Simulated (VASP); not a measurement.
# CeBRh3 (Pm-3m) in VASP: single point with PBEsol+U

Aim: the single point of CeBRh3 with PBEsol+U.

Everything below comes from runs of VASP 6.6.1. Logs are shortened: lines on timing, memory, paths and dates and some standing lists are left out, and cuts for length are marked.

### Step 1. The cell of the first run

It takes space group Pm-3m (No. 221, cubic). Conventional cell: a = 4.183 Å, b = 4.183 Å, c = 4.183 Å, α = 90.00°, β = 90.00°, γ = 90.00°. Ce (site symmetry m-3m) has 12 Rh at 2.96 Å and 8 B at 3.62 Å within 3.9 Å. B (site symmetry m-3m) has 6 Rh at 2.09 Å within 2.8 Å. Within 2.8 Å of Rh (site symmetry 4/mmm) lie 2 B at 2.09 Å.

### Step 2. Single point, PBEsol+U, collinear spin, ferromagnetic start

INCAR reads:

```
PREC = Accurate
ENCUT = 520
EDIFF = 1E-6
ISMEAR = 0
SIGMA = 0.1
LREAL = F
LASPH = T
NELM = 150
ALGO = Normal
ISIF = 2
LWAVE = F
LCHARG = T
ISPIN = 2
MAGMOM = 1 0 0 0 0
LORBIT = 11
LMAXMIX = 6
LDAU = T
LDAUTYPE = 2
LDAUL = 3 -1 -1
LDAUU = 5 0 0
LDAUJ = 0 0 0
LDAUPRINT = 1
GGA = PS
LELF = T
LVHAR = T
NBANDS = 42
```

KPOINTS reads:

```
Automatic mesh
0
Gamma
  8 8 8
```

POSCAR reads:

```
CeBRh3
1.0
    4.1825564518      0.0000000000      0.0000000000
    0.0000000000      4.1825564518      0.0000000000
    0.0000000000      0.0000000000      4.1825564518
Ce B Rh
1 1 3
Direct
    0.0000000000      0.0000000000      0.0000000000
    0.5000000000      0.5000000000      0.5000000000
    0.0000000000      0.5000000000      0.5000000000
    0.5000000000      0.0000000000      0.5000000000
    0.5000000000      0.5000000000      0.0000000000
```

Potentials or basis: VASP PAW PBE potentials, release 64 (Ce, B, Rh_pv).

Command:

```bash
$ cat potpaw_PBE.64/Ce/POTCAR potpaw_PBE.64/B/POTCAR potpaw_PBE.64/Rh_pv/POTCAR > POTCAR
$ mpirun -np 1 vasp_std > vasp.out
```

OUTCAR:

```text
PREC = Accurate
   ENCUT = 520
   EDIFF = 1E-6
   ISMEAR = 0
   LREAL = F
   LASPH = T
   NELM = 150
   ISIF = 2
   ISPIN = 2
   LORBIT = 11
   GGA = PS

 ion  position               nearest neighbor table
   1  0.000  0.000  0.000-   3 2.96   4 2.96   5 2.96   3 2.96   4 2.96   3 2.96   5 2.96   3 2.96
                             4 2.96   5 2.96   4 2.96   5 2.96
   2  0.500  0.500  0.500-   3 2.09   4 2.09   5 2.09   5 2.09   4 2.09   3 2.09
   3  0.000  0.500  0.500-   2 2.09   2 2.09   4 2.96   5 2.96   1 2.96   5 2.96   1 2.96   4 2.96
                             1 2.96   1 2.96   4 2.96   5 2.96   5 2.96   4 2.96
   4  0.500  0.000  0.500-   2 2.09   2 2.09   3 2.96   5 2.96   1 2.96   5 2.96   1 2.96   3 2.96
                             5 2.96   5 2.96   1 2.96   3 2.96   1 2.96   3 2.96
   5  0.500  0.500  0.000-   2 2.09   2 2.09   3 2.96   4 2.96   1 2.96   3 2.96   4 2.96   1 2.96
                             4 2.96   4 2.96   1 2.96   3 2.96   3 2.96   1 2.96

  LATTYP: Found a simple cubic cell.
 ALAT       =     4.1825564518

  Lattice vectors:

 A1 = (   4.1825564518,   0.0000000000,   0.0000000000)
 A2 = (   0.0000000000,   4.1825564518,   0.0000000000)
 A3 = (   0.0000000000,   0.0000000000,   4.1825564518)

Analysis of symmetry for initial positions (statically):
=====================================================================
 Subroutine PRICEL returns:
 Original cell was already a primitive cell.

 Routine SETGRP: Setting up the symmetry group for a
 simple cubic supercell.

 Subroutine GETGRP returns: Found 48 space group operations
 (whereof 48 operations were pure point group operations)
 out of a pool of 48 trial point group operations.

The static configuration has the point symmetry O_h .

Analysis of symmetry for dynamics (positions and initial velocities):
=====================================================================
 Subroutine PRICEL returns:
 Original cell was already a primitive cell.

 Routine SETGRP: Setting up the symmetry group for a
 simple cubic supercell.

 Subroutine GETGRP returns: Found 48 space group operations
 (whereof 48 operations were pure point group operations)
 out of a pool of 48 trial point group operations.
[... 203 lines left out ...]
  o =  0.1061  v =  0.0000  0.0000  0.0000 -0.0000 -0.0083  0.9999 -0.0064  0.0000  0.0000  0.0000  0.0000  0.0000  0.0000  0.0000      0.0000  0.0000  0.0000  0.0000  0.0000  0.0000  0.0000  0.0000  0.0000  0.0000  0.0000  0.0000  0.0000  0.0000
  o =  0.1061  v =  0.6124  0.0000 -0.7906  0.0000  0.0000  0.0000 -0.0000  0.0000  0.0000  0.0000  0.0000  0.0000  0.0000  0.0000      0.0000  0.0000  0.0000  0.0000  0.0000  0.0000  0.0000  0.0000  0.0000  0.0000  0.0000  0.0000  0.0000  0.0000
  o =  0.1061  v =  0.0000 -0.0000 -0.0000 -0.0000  0.7905  0.0105  0.6123  0.0000  0.0000  0.0000  0.0000  0.0000  0.0000  0.0000      0.0000  0.0000  0.0000  0.0000  0.0000  0.0000  0.0000  0.0000  0.0000  0.0000  0.0000  0.0000  0.0000  0.0000

 number of electron      59.9999989 magnetization       0.1130431

 Free energy of the ion-electron system (eV)
  ---------------------------------------------------
  ext. energy  EPLUGINS =         0.00000000
  ---------------------------------------------------
  free energy    TOTEN  =       -39.84438145 eV

  energy without entropy =      -39.83026129  energy(sigma->0) =      -39.83732137

 E-fermi :  10.8346     XC(G=0): -13.1456

 val. band max:       10.8330207867   @ k =   0.0000   0.0000   0.0000
 cond. band min:      10.8355676747   @ k =   0.1250   0.0000   0.0000
 fundamental gap:      0.0025468880
 Fermi energy:        10.8345637150

 spin component 1

 k-point     1 :       0.0000    0.0000    0.0000
  band No.  band energies     occupation
      1     -35.9204      1.00000
      2     -35.9204      1.00000
      3     -35.9204      1.00000
      4     -35.5052      1.00000
      5     -35.5052      1.00000
      6     -35.5052      1.00000
[... 2153 lines left out ...]
     41      13.2595      0.00000
     42      13.2945      0.00000

 [... further k-points ...]

------------------------ aborting loop because EDIFF is reached ----------------------------------------

  FORCE on cell =-STRESS in cart. coord.  units (eV):
  Direction    XX          YY          ZZ          XY          YZ          ZX
  --------------------------------------------------------------------------------------
  -------------------------------------------------------------------------------------
  Total        0.2665525      0.2665525      0.2665525     -0.0000000     -0.0000000      0.0000000
  in kB        5.8367069      5.8367069      5.8367069     -0.0000000     -0.0000000      0.0000000
  external PRESSURE =       5.8367069 kB  Pullay stress =       0.0000000 kB

 VOLUME and BASIS-vectors are now :
 -----------------------------------------------------------------------------
  energy-cutoff  :      520.00
  volume of cell :       73.17
      direct lattice vectors                 reciprocal lattice vectors
     4.182556452  0.000000000  0.000000000     0.239088225  0.000000000  0.000000000
     0.000000000  4.182556452  0.000000000     0.000000000  0.239088225  0.000000000
     0.000000000  0.000000000  4.182556452     0.000000000  0.000000000  0.239088225

 POSITION                                       TOTAL-FORCE (eV/Angst)
 -----------------------------------------------------------------------------------
      0.00000      0.00000      0.00000         0.000000      0.000000      0.000000
      2.09128      2.09128      2.09128         0.000000      0.000000      0.000000
      0.00000      2.09128      2.09128         0.000000      0.000000      0.000000
      2.09128      0.00000      2.09128         0.000000      0.000000      0.000000
      2.09128      2.09128      0.00000         0.000000      0.000000      0.000000
 -----------------------------------------------------------------------------------
    total drift:                                0.000000     -0.000000     -0.000000

  FREE ENERGIE OF THE ION-ELECTRON SYSTEM (eV)
  ---------------------------------------------------
  free  energy   TOTEN  =       -39.8443814489 eV

  energy  without entropy=      -39.8302612897  energy(sigma->0) =      -39.83732137

 total charge

# of ion       s       p       d       f       tot
--------------------------------------------------
    1        2.065   5.697   1.146   0.675   9.583
    2        0.743   1.142   0.000   0.000   1.885
    3        0.386   6.278   7.299   0.000  13.963
    4        0.386   6.278   7.299   0.000  13.963
    5        0.386   6.278   7.299   0.000  13.963
--------------------------------------------------
tot          3.966  25.672  23.044   0.675  53.358

 magnetization (x)

# of ion       s       p       d       f       tot
--------------------------------------------------
    1        0.000  -0.001   0.007   0.173   0.179
    2        0.000   0.001   0.000   0.000   0.001
    3        0.000   0.001  -0.028   0.000  -0.027
    4        0.000   0.001  -0.028   0.000  -0.027
    5        0.000   0.001  -0.028   0.000  -0.027
--------------------------------------------------
tot          0.002   0.002  -0.077   0.173   0.100
```

Run time: 3.9 min. Hardware: 1 thread of Intel Xeon Platinum 8375C at 2.90GHz (Ice Lake), shared host; peak memory 0.32 GiB.

Results:

| Quantity | Value |
| --- | --- |
| Free energy | -39.8444 eV |
| Pressure | 0.6 GPa |
| Net moment | 0.11 μB per cell |
| Site moments | Ce +0.18; B +0.00; Rh -0.03 μB |
| Valence electrons inside the program's atomic spheres | Ce 9.58; B 1.89; Rh 13.96 |

Eigenvalues of the final occupation matrices:
```tsv
site	spin	trace	eigenvalues
site 1 f	1	0.43	0.01 0.03 0.03 0.03 0.11 0.11 0.11
site 1 f	2	0.25	0.01 0.03 0.03 0.03 0.05 0.05 0.05
```

Caveat: the magnetic or orbital state may not be the lowest; the PAW data sets were made with another functional, which shifts forces and pressure a little; spin-orbit coupling is left out, which moves the levels of the heavy elements. The state reached can hang on the start; a lower one may exist.
